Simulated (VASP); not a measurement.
# CoC23 (a cell with a defect) in VASP: notebook, part 2 of 2

VASP 6.6.1. The steps go on from the part before.

### 5 Single point, PBEsol+U, collinear spin, ferromagnetic start

INCAR reads:

```
  PREC = Accurate
  ENCUT = 450
  EDIFF = 1E-5
  ISMEAR = 0
  SIGMA = 0.03
  LREAL = Auto
  LASPH = T
  NELM = 120
  ALGO = Normal
  ISIF = 2
  LWAVE = F
  LCHARG = F
  ISPIN = 2
  MAGMOM = 1 0 0 0 0 0 0 0 0 0 0 0 0 0 0 0 0 0 0 0 0 0 0 0
  LORBIT = 11
  NUPDOWN = 1
  LMAXMIX = 4
  LDAU = T
  LDAUTYPE = 2
  LDAUL = 2 -1
  LDAUU = 4 0
  LDAUJ = 0 0
  LDAUPRINT = 1
  GGA = PS
  KPAR = 4
```

KPOINTS reads:

```
Automatic mesh
0
Gamma
  3 4 4
```

POSCAR reads:

```
CoC23
1.0
    0.0000000000      5.3503200000      5.3503200000
    3.5668800000      0.0000000000      3.5668800000
    3.5668800000      3.5668800000      0.0000000000
Co C
1 23
Direct
    0.0000000000      0.0000000000      0.0000000000
    0.0000000000      0.0000000000      0.5000000000
    0.0000000000      0.5000000000      0.0000000000
    0.0000000000      0.5000000000      0.5000000000
    0.3333330000      0.0000000000      0.0000000000
    0.3333330000      0.0000000000      0.5000000000
    0.3333330000      0.5000000000      0.0000000000
    0.3333330000      0.5000000000      0.5000000000
    0.6666670000      0.0000000000      0.0000000000
    0.6666670000      0.0000000000      0.5000000000
    0.6666670000      0.5000000000      0.0000000000
    0.6666670000      0.5000000000      0.5000000000
    0.0833333333      0.1250000000      0.1250000000
    0.0833333333      0.1250000000      0.6250000000
    0.0833333333      0.6250000000      0.1250000000
    0.0833333333      0.6250000000      0.6250000000
    0.4166663333      0.1250000000      0.1250000000
    0.4166663333      0.1250000000      0.6250000000
    0.4166663333      0.6250000000      0.1250000000
    0.4166663333      0.6250000000      0.6250000000
    0.7500003333      0.1250000000      0.1250000000
    0.7500003333      0.1250000000      0.6250000000
    0.7500003333      0.6250000000      0.1250000000
    0.7500003333      0.6250000000      0.6250000000
```

Started as:

```console
$ cat potpaw_PBE.64/Co/POTCAR potpaw_PBE.64/C/POTCAR > POTCAR
$ mpirun -np 4 vasp_std > vasp.out
```

Run time: 4.5 min. Hardware: 4 MPI ranks of Intel Xeon Platinum 8488C (Sapphire Rapids), shared host; peak memory 0.39 GiB.

It converged, with:

- Free energy: -216.3436 eV
- Largest force: 10.859 eV/Å
- Net moment: 1.00 μB per cell
- Site moments: Co +0.54; C +0.01, +0.00, +0.04, +0.03, +0.02 μB
- Valence electrons inside the program's atomic spheres: Co 11.00; C 2.56, 2.57, 2.65, 2.66

Forces on the atoms (eV/Å):
```
Co  -0.040  0.190  0.190
C    0.008 -0.007 -0.544
C    0.008 -0.544 -0.007
C    0.521 -0.009 -0.009
C   -0.101  0.177  0.177
C   -0.206  0.167  0.234
C   -0.206  0.234  0.167
C   -0.013 -0.013 -0.013
C   -0.181  0.015  0.015
C    0.103  0.183 -0.097
C    0.103 -0.097  0.183
C   -0.040  0.021  0.021
C    5.566  6.033  6.033
C   -5.927 -5.725  5.964
C   -5.927  5.964 -5.725
C   -0.039  0.059  0.059
C   -0.050 -0.003 -0.003
C    0.118 -0.069 -0.014
C    0.118 -0.014 -0.069
C   -0.104  0.015  0.015
C    6.052 -6.375 -6.375
C    0.074 -0.044 -0.077
C    0.074 -0.077 -0.044
C    0.088 -0.079 -0.079
```

Eigenvalues of the final occupation matrices:
| site | spin | trace | eigenvalues |
| --- | --- | --- | --- |
| site 1 d | 1 | 4.59 | 0.88 0.89 0.91 0.96 0.96 |
| site 1 d | 2 | 4.26 | 0.78 0.78 0.78 0.95 0.95 |

Caveat: the k mesh is coarse (spacing up to 0.38 Å⁻¹), so the values aren't converged; the cutoff is under 1.25 times the usual one of these potentials, so pressure, stress and relaxed cells hold a basis-set (Pulay) error; the PAW data sets were made with another functional, which shifts forces and pressure a little; the total moment is fixed, so each spin has its own Fermi level; the U is typed as a test and isn't derived for this compound.

### 6 Relaxation of the atoms, PBEsol+U, collinear spin, ferromagnetic start

INCAR reads:

```
SYSTEM = CoC23
  ALGO = Normal
  EDIFF = 1E-5
  EDIFFG = -0.03
  ENCUT = 450
  GGA = PS
  IBRION = 2
  ISIF = 2
  ISMEAR = 0
  ISPIN = 2
  KPAR = 4
  LASPH = .TRUE.
  LCHARG = .FALSE.
  LDAU = .TRUE.
  LDAUJ = 0 0
  LDAUL = 2 -1
  LDAUPRINT = 1
  LDAUTYPE = 2
  LDAUU = 4 0
  LMAXMIX = 4
  LORBIT = 11
  LREAL = Auto
  LWAVE = .FALSE.
  MAGMOM = 5 0 0 0 0 0 0 0 0 0 0 0 0 0 0 0 0 0 0 0 0 0 0 0
  NELM = 120
  NSW = 40
  PREC = Accurate
  SIGMA = 0.03
```

KPOINTS reads:

```
k-points
0
G
  3 4 4
  0 0 0
```

POSCAR is that of step 5.

Potentials or basis: VASP PAW PBE potentials, release 64 (Co, C).

Started as:

```console
$ cat potpaw_PBE.64/Co/POTCAR potpaw_PBE.64/C/POTCAR > POTCAR
$ mpirun -np 4 vasp_std > vasp.out
```

It took 39 min on 4 MPI ranks of Intel Xeon Platinum 8488C (Sapphire Rapids), shared host; peak memory 0.41 GiB.

Results (log left out):

| Quantity | Value |
| --- | --- |
| Free energy | -219.6584 eV |
| Energy gained by relaxing | 128.4 meV/atom |
| Ionic steps | 19 |
| Largest force after relaxing | 0.021 eV/Å |
| Band gap on the k mesh | none (metal or under the smearing width) |
| Net moment | -0.12 μB per cell |
| Site moments | Co -0.10; C -0.00, +0.00 μB |
| Valence electrons inside the program's atomic spheres | Co 9.86; C 2.61, 2.59, 2.60, 2.58, 2.67, 2.64, 2.56, 2.57 |

Forces on the atoms (eV/Å):
```
Co   0.012 -0.012 -0.012
C    0.009  0.014  0.000
C    0.009  0.000  0.014
C    0.011  0.006  0.006
C   -0.008 -0.001 -0.001
C    0.000  0.006  0.002
C    0.000  0.002  0.006
C   -0.005 -0.002 -0.002
C   -0.016 -0.009 -0.009
C   -0.009  0.014 -0.003
C   -0.009 -0.003  0.014
C   -0.021  0.000  0.000
C    0.004 -0.003 -0.003
C    0.003  0.018  0.003
C    0.003  0.003  0.018
C    0.010  0.011  0.011
C    0.014 -0.010 -0.010
C    0.000  0.000  0.003
C    0.000  0.003  0.000
C    0.000 -0.003 -0.003
C    0.004 -0.011 -0.011
C   -0.006  0.001 -0.017
C   -0.006 -0.017  0.001
C    0.005 -0.007 -0.007
```

Step by step:
```csv
step,energy change (eV),largest force (eV/Å),pressure (GPa)
1,0.0000,10.2227,26.27
2,4.2689,8.7630,21.38
3,-2.9422,1.6324,18.50
4,-2.9419,1.6681,19.19
5,-2.9763,2.0960,18.79
6,-3.0514,0.6744,18.49
7,-3.0712,0.2059,18.38
8,-3.0714,0.1750,18.24
9,-3.0750,0.1559,18.29
10,-3.0757,0.1302,18.35
11,-3.0778,0.0816,18.33
12,-3.0779,0.1170,18.42
13,-3.0788,0.0730,18.30
14,-3.0788,0.0757,18.27
15,-3.0796,0.0613,18.29
16,-3.0797,0.0583,18.37
17,-3.0803,0.0598,18.28
18,-3.0804,0.0633,18.19
19,-3.0808,0.0208,18.52
```

Final structure:
```
Co C
1.0
     0.00000    5.35032    5.35032
     3.56688    0.00000    3.56688
     3.56688    3.56688    0.00000
Co C
1 23
Direct
  0.01148 0.99794 0.99794
  0.99803 0.99981 0.50109
  0.99803 0.50109 0.99981
  0.99814 0.49980 0.49980
  0.33401 0.00218 0.00218
  0.33648 0.99954 0.49388
  0.33648 0.49388 0.99954
  0.33106 0.50080 0.50080
  0.66808 0.99882 0.99882
  0.66205 0.00184 0.50361
  0.66205 0.50361 0.00184
  0.66578 0.49998 0.49998
  0.09185 0.14230 0.14230
  0.09105 0.13610 0.58631
  0.09105 0.58631 0.13610
  0.08248 0.62448 0.62448
  0.42499 0.11978 0.11978
  0.41306 0.12634 0.62847
  0.41306 0.62847 0.12634
  0.41638 0.62414 0.62414
  0.72841 0.13637 0.13637
  0.74928 0.12582 0.62483
  0.74928 0.62483 0.12582
  0.74741 0.62578 0.62578
```

Levels at points of the mesh, in eV from the Fermi level:
Spin up:
```tsv
k point	band 48	band 49	band 50	band 51	band 52	band 53
(0.00, 0.00, 0.00)	-3.08	-2.89	-2.87	0.51	1.83	1.98
(0.00, 0.50, 0.00)	-3.62	-2.73	-2.57	-0.60	0.70	1.49
(0.00, 0.50, 0.50)	-3.90	-2.73	-2.52	-0.78	0.93	1.48
```
Spin down:
| k point | band 47 | band 48 | band 49 | band 50 | band 51 | band 52 | band 53 | band 54 | band 55 | band 56 |
| --- | --- | --- | --- | --- | --- | --- | --- | --- | --- | --- |
| (0.00, 0.00, 0.00) | -3.36 | -3.10 | -2.89 | -2.89 | 0.47 | 1.75 | 1.97 | 2.79 | 2.88 | 3.00 |
| (0.00, 0.50, 0.00) | -3.89 | -3.66 | -2.77 | -2.62 | -0.78 | 0.65 | 1.43 | 2.73 | 3.15 | 3.73 |
| (0.00, 0.50, 0.50) | -4.06 | -3.94 | -2.77 | -2.60 | -0.82 | 0.89 | 1.33 | 2.29 | 2.90 | 4.16 |

Eigenvalues of the final occupation matrices:
```
    site  spin  trace               eigenvalues
site 1 d     1   4.11  0.66 0.74 0.82 0.94 0.94
site 1 d     2   4.19  0.67 0.81 0.82 0.94 0.94
```

Caveat: the k mesh is coarse (spacing up to 0.38 Å⁻¹), so the values aren't converged; the cutoff is under 1.25 times the usual one of these potentials, so pressure, stress and relaxed cells hold a basis-set (Pulay) error; the PAW data sets were made with another functional, which shifts forces and pressure a little; the moment fell far below its start of 5 μB, so a state of higher moment may lie lower in energy; the U is typed as a test and isn't derived for this compound. The state reached can hang on the start; a lower one may exist.

### 7 The runs side by side

| task | fixed moment (μB) | cell | gap on the mesh (eV) | moment (μB) | largest force (eV/Å) |
| --- | --- | --- | --- | --- | --- |
| single point | - | as given | none | 0.12 | 10.22 |
| single point | 5 | as given | - | 5.00 | 13.87 |
| single point | 3 | as given | - | 3.00 | 11.85 |
| single point | 1 | as given | - | 1.00 | 10.86 |
| relaxation of the atoms | - | atoms relaxed | none | 0.12 | 0.02 |

Alike in all rows: level PBEsol+U; potentials or basis VASP PAW PBE potentials, release 64 (Co, C); spin collinear, ferromagnetic start; Co d U = 4 eV; k mesh 3 × 4 × 4; cutoff (eV) 450; smearing gaussian 0.03 eV; the mesh is coarse, so values aren't converged.

Caveats: all runs use coarse meshes; the cutoff is under 1.25 times the usual one of these potentials, so pressure, stress and relaxed cells hold a basis-set (Pulay) error; the PAW data sets were made with another functional, which shifts forces and pressure a little; the U is typed as a test and isn't derived for this compound; the total moment is fixed, so each spin has its own Fermi level (some runs); the moment fell far below its start of 5 μB, so a state of higher moment may lie lower in energy (some runs); the pressure on the cell as given is tens of GPa (some runs).

Total energies depend on the potentials used, so only differences within one code and one set of settings carry meaning.
